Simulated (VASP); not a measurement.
# TePt: energy above the lowest point against volume scale, fitted and tested on a withheld row

The database entry behind the starting cell differs from later determinations by our own check (c about 0.8 % long), so it need not match the best structure at ambient conditions.

System: TePt, 2 Te and 2 Pt in the cell, space group R-3m. From the study “TePt: structure and properties in VASP”.

Method: PBEsol; plane waves and PAW (Te, Pt) (VASP 6.6.1). Settings shared by all rows: PAW datasets (Te, Pt), PAW release PBE 64, 7×7×7 k-mesh, ENCUT 400 eV, ISMEAR 0, SIGMA 0.05 eV. Spin-orbit coupling is left out, and with elements this heavy it would split and shift bands near the Fermi level. The k-sampling is coarse for a metal, so the Fermi level, pressures and the shape of the cell carry errors. Modes at Γ alone can't show that the crystal is stable at other wave vectors. The bonds form layers, and without a dispersion term the spacing between them, and what depends on it, is unreliable. No search among competing phases was made, and a listed structure need not be the one stable at ambient conditions. All values are for a static lattice at zero temperature.

Results; the value marked ? is withheld:

| volume scale | energy above the lowest point (meV/atom) |
| --- | --- |
| 0.94 | 38.83 |
| 0.96 | 16.65 |
| 0.98 | ? |
| 1 | 0.00 |
| 1.02 | 3.43 |
| 1.04 | 13.48 |
| 1.06 | 29.36 |

**Question.** Choose a law, fit it, and give the withheld energy above the lowest point (volume scale = 0.98).

**Law.** Energy against volume follows the Birch–Murnaghan form, which is a polynomial in the Eulerian strain: third order, a cubic in t = (V/1)^(−2/3) − 1. In symbols, E = c0 + c1 t + c2 t² + c3 t³, with energy above the lowest point in meV/atom.

**Fit.** Least squares on 6 rows gives c0 = 0.0051005, c1 = 12.6778, c2 = 21047.7 and c3 = 12918.

| volume scale | t | computed | fit | computed − fit |
| --- | --- | --- | --- | --- |
| 0.94 | 0.042113 | 38.83 | 38.832 | -0.002 |
| 0.96 | 0.027588 | 16.65 | 16.646 | 0.004 |
| 1 | 0 | 0.00 | 0.005 | -0.005 |
| 1.02 | -0.013115 | 3.43 | 3.430 | 0.000 |
| 1.04 | -0.025808 | 13.48 | 13.475 | 0.005 |
| 1.06 | -0.038101 | 29.36 | 29.362 | -0.002 |

The slope vanishes at t = -3.01e-4, so the minimum lies at V = 1 × (1 + t)^(−3/2) = 1.

Shape and fractional positions are held, so this modulus can lie above that of a cell free to relax.

**Prediction.** At volume scale = 0.98, t = 0.01356, so the law predicts 4.079 meV/atom. The computed value is 4.07 meV/atom, 0.009 below the prediction. The row lies between fitted rows, so this is an interpolation. The miss is 2.5 times the rms residual of the fit, 0.004.

Wall times in the study that this comes from, which may hold more runs than are used here (VASP, SCF, PBEsol, TePt, 4 atoms, k-mesh 7×7×7, cutoff 400 eV): 7 runs, 14 to 15 s each, on 4 MPI ranks of Intel Xeon 6975P-C (Granite Rapids), shared host.

[Hosts, paths, dates, database ids (printed as entryN), source tags and the programs' standing remarks are cut or masked in the printed files.]

[A measured line is paired with the nearest computed mode of its activity, which favours agreement.]

[In band tables of VASP the shares of atoms and orbitals are scaled to a sum of 1 inside the atoms' spheres.]
